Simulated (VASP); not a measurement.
# A VASP study of TiO2 (Anatase) (PBE): structure first, properties next

How well does PBE reproduce what experiment finds for TiO2 (Anatase)? The cell is relaxed first, and properties follow on it. The steps: relaxing cell and atoms (PBE), second relaxation, single point with fields (PBE), bands along the symmetry lines (PBE), density of states (PBE), vibrations at Γ (PBE), independent-particle dielectric function (PBE), core levels (PBE) and band structure (HSE06). The start is a cell from a database of measured crystal structures.

Main program and level: VASP 6.6.1; PBE; plane waves and PAW (Ti_sv, O).

Experimental background.

For TiO2, anatase (single crystal, quoted from earlier work), “Preparation of hydrogen, fluorine and chlorine doped and co-doped titanium dioxide photocatalysts: a theoretical and experimental approach” (2021, pmc:7952686) quotes earlier work: lattice constant a (a = b, tetragonal cell) 3.782 Å [literature value quoted in the paper's theory part]; lattice constant c (c, tetragonal cell) 9.502 Å [literature value quoted in the paper's theory part].

### Step 1. The structure

Before any relaxation, the start is as follows. It takes space group I4_1/amd (No. 141, tetragonal). Conventional cell: a = 3.784 Å, b = 3.784 Å, c = 9.515 Å, α = 90.00°, β = 90.00°, γ = 90.00°. Nearest to Ti lie 6 O at 1.93 to 1.98 Å. Nearest to O lie 3 Ti at 1.93 to 1.98 Å. Farther neighbours and most contacts between anions are not listed.

Coordinates:

```xyz
6
Lattice="-1.8921 1.8921 4.7573 1.8921 -1.8921 4.7573 1.8921 1.8921 -4.7573" Properties=species:S:1:pos:R:3 pbc="T T T"
Ti    0.0000    0.0000    0.0000
Ti    0.0000    1.8921    2.3786
O     0.0000    0.0000    1.9800
O     0.0000    1.8921    4.3586
O     0.0000    1.8921    0.3987
O     0.0000    0.0000    7.5346
```

### Step 2. Relaxing cell and atoms (PBE)

The start need not lie at this functional's minimum. ISIF = 3 frees volume, shape and positions, and EDIFFG sets the threshold on forces and stress at which the search stops. PBE, the usual starting point, adds the gradient of the density.

The input, INCAR:

```
SYSTEM = TiO2
PREC = Accurate
ENCUT = 520
EDIFF = 1E-06
NELM = 100
ISMEAR = 0
SIGMA = 0.05
LREAL = .FALSE.
ALGO = Normal
GGA = PE
NBANDS = 30
LASPH = .TRUE.
LORBIT = 11
LWAVE = .FALSE.
LCHARG = .FALSE.
KPAR = 4
IBRION = 2
NSW = 60
ISIF = 3
EDIFFG = -0.01
```

The input, POSCAR:

```
TiO2
1.0
   -1.8921000000      1.8921000000      4.7573000000
    1.8921000000     -1.8921000000      4.7573000000
    1.8921000000      1.8921000000     -4.7573000000
Ti O
2 4
Direct
    0.0000000000      0.0000000000      0.0000000000
    0.7500000000      0.2500000000      0.5000000000
    0.2081000000      0.2081000000      0.0000000000
    0.9581000000      0.4581000000      0.5000000000
    0.5419000000      0.0419000000      0.5000000000
    0.7919000000      0.7919000000      0.0000000000
```

The input, KPOINTS:

```
Automatic mesh
0
Gamma
8 8 8
0 0 0
```

Potentials, in the order of the species: Ti_sv and O (PBE family, release 64).

The run is started by

```
$ mpirun -np 4 vasp_std
```

The log of the run:

```text
[banner, memory and clock lines left out]
running    4 mpi-ranks, on    1 nodes
 distrk:  each k-point on    1 cores,    4 groups
 distr:  one band on    1 cores,    1 groups

 POSCAR found type information on POSCAR TiO
 POSCAR found :  2 types and       6 ions
 LDA part: xc-table for (Slater+PW92), standard interpolation
 POSCAR, INCAR and KPOINTS ok, starting setup
 FFT: planning ... GRIDC
 FFT: planning ... GRID_SOFT
 FFT: planning ... GRID
 WAVECAR not read
 entering main loop
       N       E                     dE             d eps       ncg     rms          rms(c)
DAV:   1     0.679375507628E+03    0.67938E+03   -0.24773E+04  3540   0.186E+03
DAV:   2     0.386066512340E+02   -0.64077E+03   -0.61068E+03  3926   0.551E+02
DAV:   3    -0.658233589143E+02   -0.10443E+03   -0.10207E+03  5148   0.205E+02
DAV:   4    -0.707942834667E+02   -0.49709E+01   -0.49642E+01  5056   0.454E+01
DAV:   5    -0.710139237271E+02   -0.21964E+00   -0.21960E+00  4904   0.754E+00    0.322E+01
DAV:   6    -0.542114787568E+02    0.16802E+02   -0.10391E+02  4588   0.978E+01    0.115E+01
DAV:   7    -0.539739032244E+02    0.23758E+00   -0.15185E+01  4554   0.321E+01    0.855E+00
DAV:   8    -0.538855596181E+02    0.88344E-01   -0.26509E+00  4212   0.163E+01    0.320E+00
DAV:   9    -0.538240507364E+02    0.61509E-01   -0.58019E-01  4990   0.669E+00    0.109E+00
DAV:  10    -0.538301116219E+02   -0.60609E-02   -0.80502E-02  4082   0.226E+00    0.524E-01
DAV:  11    -0.538258202544E+02    0.42914E-02   -0.29352E-02  4600   0.115E+00    0.120E-01
DAV:  12    -0.538258192898E+02    0.96454E-06   -0.30490E-03  4056   0.546E-01    0.815E-02
DAV:  13    -0.538257668368E+02    0.52453E-04   -0.22928E-04  4132   0.166E-01    0.161E-02
DAV:  14    -0.538257757818E+02   -0.89450E-05   -0.55288E-05  4992   0.656E-02    0.161E-02
DAV:  15    -0.538257741648E+02    0.16170E-05   -0.21787E-05  4468   0.433E-02    0.254E-03
DAV:  16    -0.538257741193E+02    0.45468E-07   -0.78021E-07  1956   0.974E-03
   1 F= -.53825774E+02 E0= -.53825774E+02  d E =-.538258E+02
 curvature:   0.00 expect dE= 0.000E+00 dE for cont linesearch  0.000E+00
 trial: gam= 0.00000 g(F)=  0.300E-02 g(S)=  0.153E+00 ort = 0.000E+00 (trialstep = 0.100E+01)
 search vector abs. value=  0.155E+00
 bond charge predicted
       N       E                     dE             d eps       ncg     rms          rms(c)
DAV:   1    -0.549665294548E+02   -0.11408E+01   -0.36950E+01  4772   0.649E+01    0.967E+00
DAV:   2    -0.539849178082E+02    0.98161E+00   -0.43325E+00  4020   0.200E+01    0.395E+00
DAV:   3    -0.538091252203E+02    0.17579E+00   -0.17320E+00  4284   0.773E+00    0.174E+00
DAV:   4    -0.537794195295E+02    0.29706E-01   -0.37791E-01  5132   0.444E+00    0.828E-01
DAV:   5    -0.537881519401E+02   -0.87324E-02   -0.25717E-02  4368   0.123E+00    0.491E-01
DAV:   6    -0.538018039835E+02   -0.13652E-01   -0.25962E-02  5600   0.631E-01    0.337E-01
DAV:   7    -0.538040559826E+02   -0.22520E-02   -0.27032E-03  5004   0.298E-01    0.180E-01
DAV:   8    -0.538043983776E+02   -0.34240E-03   -0.58557E-04  4446   0.199E-01    0.490E-02
DAV:   9    -0.538044748237E+02   -0.76446E-04   -0.20140E-04  4856   0.964E-02    0.157E-02
DAV:  10    -0.538044750629E+02   -0.23915E-06   -0.21568E-05  4318   0.301E-02    0.139E-03
DAV:  11    -0.538044750411E+02    0.21801E-07   -0.15174E-06  2398   0.660E-03
   2 F= -.53804475E+02 E0= -.53804475E+02  d E =0.212991E-01
[... from here on, the cycles between the ionic steps are left out ...]
   3 F= -.53858697E+02 E0= -.53858697E+02  d E =-.329233E-01
   4 F= -.53858692E+02 E0= -.53858692E+02  d E =-.329182E-01
   5 F= -.53859753E+02 E0= -.53859753E+02  d E =-.106114E-02
   6 F= -.53860273E+02 E0= -.53860273E+02  d E =-.158049E-02
   7 F= -.53861044E+02 E0= -.53861044E+02  d E =-.770793E-03
   8 F= -.53862010E+02 E0= -.53862010E+02  d E =-.173734E-02
   9 F= -.53862067E+02 E0= -.53862067E+02  d E =-.567400E-04
 trial-energy change:   -0.000057  1 .order   -0.000062   -0.000797    0.000674
 step:   0.5061(harm=  0.5110)  dis= 0.00152  next Energy=   -53.862223 (dE=-0.213E-03)
 bond charge predicted
       N       E                     dE             d eps       ncg     rms          rms(c)
DAV:   1    -0.538629080370E+02   -0.84183E-03   -0.74040E-02  3540   0.256E+00    0.257E-01
DAV:   2    -0.538624479917E+02    0.46005E-03   -0.48430E-03  4166   0.616E-01    0.122E-01
DAV:   3    -0.538622397228E+02    0.20827E-03   -0.11798E-03  4384   0.226E-01    0.464E-02
DAV:   4    -0.538622189742E+02    0.20749E-04   -0.26531E-04  5330   0.116E-01    0.282E-02
DAV:   5    -0.538622209237E+02   -0.19495E-05   -0.22299E-05  4076   0.413E-02    0.154E-02
DAV:   6    -0.538622249330E+02   -0.40093E-05   -0.16660E-05  6034   0.232E-02    0.766E-03
DAV:   7    -0.538622250390E+02   -0.10600E-06   -0.94219E-07  2036   0.892E-03
  10 F= -.53862225E+02 E0= -.53862225E+02  d E =-.214916E-03
 curvature:  -0.58 expect dE=-0.448E-05 dE for cont linesearch -0.866E-07
 trial: gam= 0.03391 g(F)=  0.365E-05 g(S)=  0.406E-05 ort =-0.169E-04 (trialstep = 0.855E+00)
 search vector abs. value=  0.878E-05
 reached required accuracy - stopping structural energy minimisation
```

The job ended after 8.3 min (4 MPI ranks of AMD EPYC 7R43, shared host; peak memory 1.2 GiB).

The logs omit lines about the potential files and the build; timing stands in the text.

OUTCAR, selected parts (step 2):

```text
ion  position               nearest neighbor table
   1  0.000  0.000  0.000-   5 1.93   4 1.93   5 1.93   4 1.93   3 1.98   6 1.98
   2  0.750  0.250  0.500-   6 1.93   3 1.93   6 1.93   3 1.93   4 1.98   5 1.98
   3  0.208  0.208  0.000-   2 1.93   2 1.93   1 1.98
   4  0.958  0.458  0.500-   1 1.93   1 1.93   2 1.98
   5  0.542  0.042  0.500-   1 1.93   1 1.93   2 1.98
   6  0.792  0.792  0.000-   2 1.93   2 1.93   1 1.98

  LATTYP: Found a body centered tetragonal cell.
 ALAT       =     3.7842000000
 C/A-ratio  =     2.5142962846

 Subroutine GETGRP returns: Found 16 space group operations
 (whereof  8 operations were pure point group operations)

The static configuration has the point symmetry D_2d.
 The point group associated with its full space group is D_4h.

 Found     59 irreducible k-points:

   k-points           NKPTS =     59   k-points in BZ     NKDIM =     59   number of bands    NBANDS=     30

   dimension x,y,z NGX =    42 NGY =   42 NGZ =   42
   dimension x,y,z NGXF=    84 NGYF=   84 NGZF=   84

   ENCUT  =  520.0 eV  38.22 Ry    6.18 a.u.  10.15 10.15 10.15*2*pi/ulx,y,z

   NELECT =      48.0000    total number of electrons

 k-points in reciprocal lattice and weights: Automatic mesh
   0.00000000  0.00000000  0.00000000       0.002
   0.12500000  0.00000000  0.00000000       0.016
   0.25000000  0.00000000  0.00000000       0.016
   0.37500000  0.00000000 -0.00000000       0.016
   0.50000000  0.00000000  0.00000000       0.008
   0.12500000  0.12500000  0.00000000       0.016
   0.25000000  0.12500000 -0.00000000       0.031
   0.37500000  0.12500000  0.00000000       0.031
   0.50000000  0.12500000 -0.00000000       0.031
[...]
-0.37500000 -0.37500000  0.37500000       0.004
   0.50000000  0.50000000  0.50000000       0.002

 average (electrostatic) potential at core
       1 -77.4965       2 -77.4965       3 -70.5561       4 -70.5561       5 -70.5561
       6 -70.5561

 E-fermi :   3.3558

 k-point     1 :       0.0000    0.0000    0.0000
  band No.  band energies     occupation
    ...
     20       2.3249      2.00000
     21       2.3249      2.00000
     22       2.3380      2.00000
     23       2.7066      2.00000
     24       2.7066      2.00000
     25       5.2209      0.00000
     26       5.8845      0.00000
     27       7.0626      0.00000
     28       7.0626      0.00000
     29       7.0729      0.00000
    ...

 k-point     2 :       0.1250    0.0000    0.0000
  band No.  band energies     occupation
    ...
     20       1.9947      2.00000
     21       2.2566      2.00000
     22       2.3565      2.00000
     23       2.4774      2.00000
     24       2.7189      2.00000
     25       5.5563      0.00000
     26       5.9460      0.00000
     27       6.6589      0.00000
     28       6.8076      0.00000
     29       7.0103      0.00000
    ...

 k-point     3 :       0.2500    0.0000    0.0000
  band No.  band energies     occupation
    ...
     20       1.4667      2.00000
     21       1.8506      2.00000
     22       2.3266      2.00000
     23       2.3609      2.00000
     24       2.6480      2.00000
     25       6.0188      0.00000
     26       6.2802      0.00000
     27       6.3564      0.00000
     28       6.6048      0.00000
     29       6.9423      0.00000
    ...

  Total        0.0152457      0.0152457     -0.0063581      0.0000000     -0.0000000      0.0000000
  in kB        0.3479864      0.3479864     -0.1451249      0.0000000     -0.0000000      0.0000000
  external PRESSURE =       0.1836160 kB  Pullay stress =       0.0000000 kB

  energy-cutoff  :      520.00
  volume of cell :       70.19
      direct lattice vectors                 reciprocal lattice vectors
    -1.901519688  1.901519688  4.853280591     0.000000000  0.262947580  0.103023098
     1.901519688 -1.901519688  4.853280591     0.262947580  0.000000000  0.103023098
     1.901519688  1.901519688 -4.853280591     0.262947580  0.262947580  0.000000000

 POSITION                                       TOTAL-FORCE (eV/Angst)
 -----------------------------------------------------------------------------------
      0.00000     -0.00000      0.00000         0.000000      0.000000      0.000000
     -0.00000      1.90152      2.42664         0.000000      0.000000      0.000000
      0.00000      0.00000      2.00489        -0.000000     -0.000000     -0.004348
     -0.00000      1.90152      4.43153        -0.000000     -0.000000     -0.004348
      0.00000      1.90152      0.42175         0.000000      0.000000      0.004348
      0.00000      0.00000      7.70167        -0.000000     -0.000000      0.004348
 -----------------------------------------------------------------------------------
    total drift:                               -0.000000     -0.000000      0.000000

  FREE ENERGIE OF THE ION-ELECTRON SYSTEM (eV)
  ---------------------------------------------------
  free  energy   TOTEN  =       -53.8622250390 eV

  energy  without entropy=      -53.8622250390  energy(sigma->0) =      -53.86222504

 reached required accuracy - stopping structural energy minimisation

 total charge
# of ion       s       p       d       tot
------------------------------------------
    1        2.218   6.282   1.721  10.221
    2        2.218   6.282   1.721  10.221
    3        1.572   3.493   0.000   5.065
    4        1.572   3.493   0.000   5.065
    5        1.572   3.493   0.000   5.065
    6        1.572   3.493   0.000   5.065
--------------------------------------------------
tot         10.724  26.536   3.442  40.702

[... 3 further parts left out ...]
```

The gap is read on the k-mesh alone, so it is an upper bound where the band edges lie off the mesh. The run keeps the 16 symmetry operations of its start, so it cannot find a distortion of lower symmetry.

The steps of the relaxation:

```
step  energy less that of the first step (eV)  largest force (eV/Å)  pressure (GPa)  volume (Å³)
   1                                   0.0000                0.1246            5.88        68.13
   2                                   0.0213                0.3290           -6.65        72.31
   3                                  -0.0329                0.0898            0.02        69.92
   4                                  -0.0329                0.0858            0.11        69.88
   5                                  -0.0340                0.0451            0.10        69.97
   6                                  -0.0345                0.0055            0.03        70.07
   7                                  -0.0353                0.0006           -0.08        70.13
   8                                  -0.0362                0.0184           -0.41        70.31
   9                                  -0.0363                0.0078            0.36        70.09
  10                                  -0.0365                0.0043            0.02        70.19
```

```
conventional cell, symmetrised  before  after  change
                         a (Å)   3.784  3.803  +0.5 %
                         b (Å)   3.784  3.803  +0.5 %
                         c (Å)   9.515  9.707  +2.0 %
              volume (Å³/atom)   11.35  11.70  +3.0 %
```

The atoms that moved most (Å, as changes of fractional coordinates times the final cell):

```
atom     dx     dy      dz  length
  O4  0.000  0.000  -0.015   0.015
  O3  0.000  0.000  -0.015   0.015
  O5  0.000  0.000   0.015   0.015
  O6  0.000  0.000   0.015   0.015
```

The relaxed structure:

```
Ti O
1.0
    -1.90152    1.90152    4.85328
     1.90152   -1.90152    4.85328
     1.90152    1.90152   -4.85328
Ti O
2 4
Cartesian
  0.0000 0.0000 0.0000
  0.0000 1.9015 2.4266
  0.0000 0.0000 2.0049
  0.0000 1.9015 4.4315
  0.0000 1.9015 0.4217
  0.0000 0.0000 7.7017
```

This step gave:

| Quantity | Value |
| --- | --- |
| electrons | 48 |
| bands | 30 |
| irreducible k-points | 59 |
| symmetry operations | 16 |
| free energy (TOTEN) | -53.8622 eV |
| Fermi energy | 3.356 eV |
| pressure | 0.01836 GPa |
| metallic | no |
| valence top at k | -0.375, 0.375, 0 |
| conduction bottom at k | 0, 0, 0 |
| least direct gap at k | -0.25, -0.25, 0.25 |
| SCF cycles over all ionic steps | 86 |
| gap on the k-mesh | 2.126 eV |
| least direct gap on the k-mesh | 2.403 eV |

It ends with a largest force of 0.004 eV/Å and a pressure of 0.02 GPa. The volume lies +3.0 % from that of the database's start.

(Part 1 of 4 ends here.)

[Lines on the potential files, build, host, timing and source positions are cut from VASP's logs without a mark.]

[Logs are printed without paths, hosts, clocks, repeated set-up lines and the standing remarks that a program may print on its own settings, such as how far it seeks lower states.]

[Hosts, paths, dates, database ids (printed as entryN), source tags and the programs' standing remarks are cut or masked in the printed files.]

[A measured line is paired with the nearest computed mode of its activity, which favours agreement.]

[In band tables of VASP the shares of atoms and orbitals are scaled to a sum of 1 inside the atoms' spheres.]
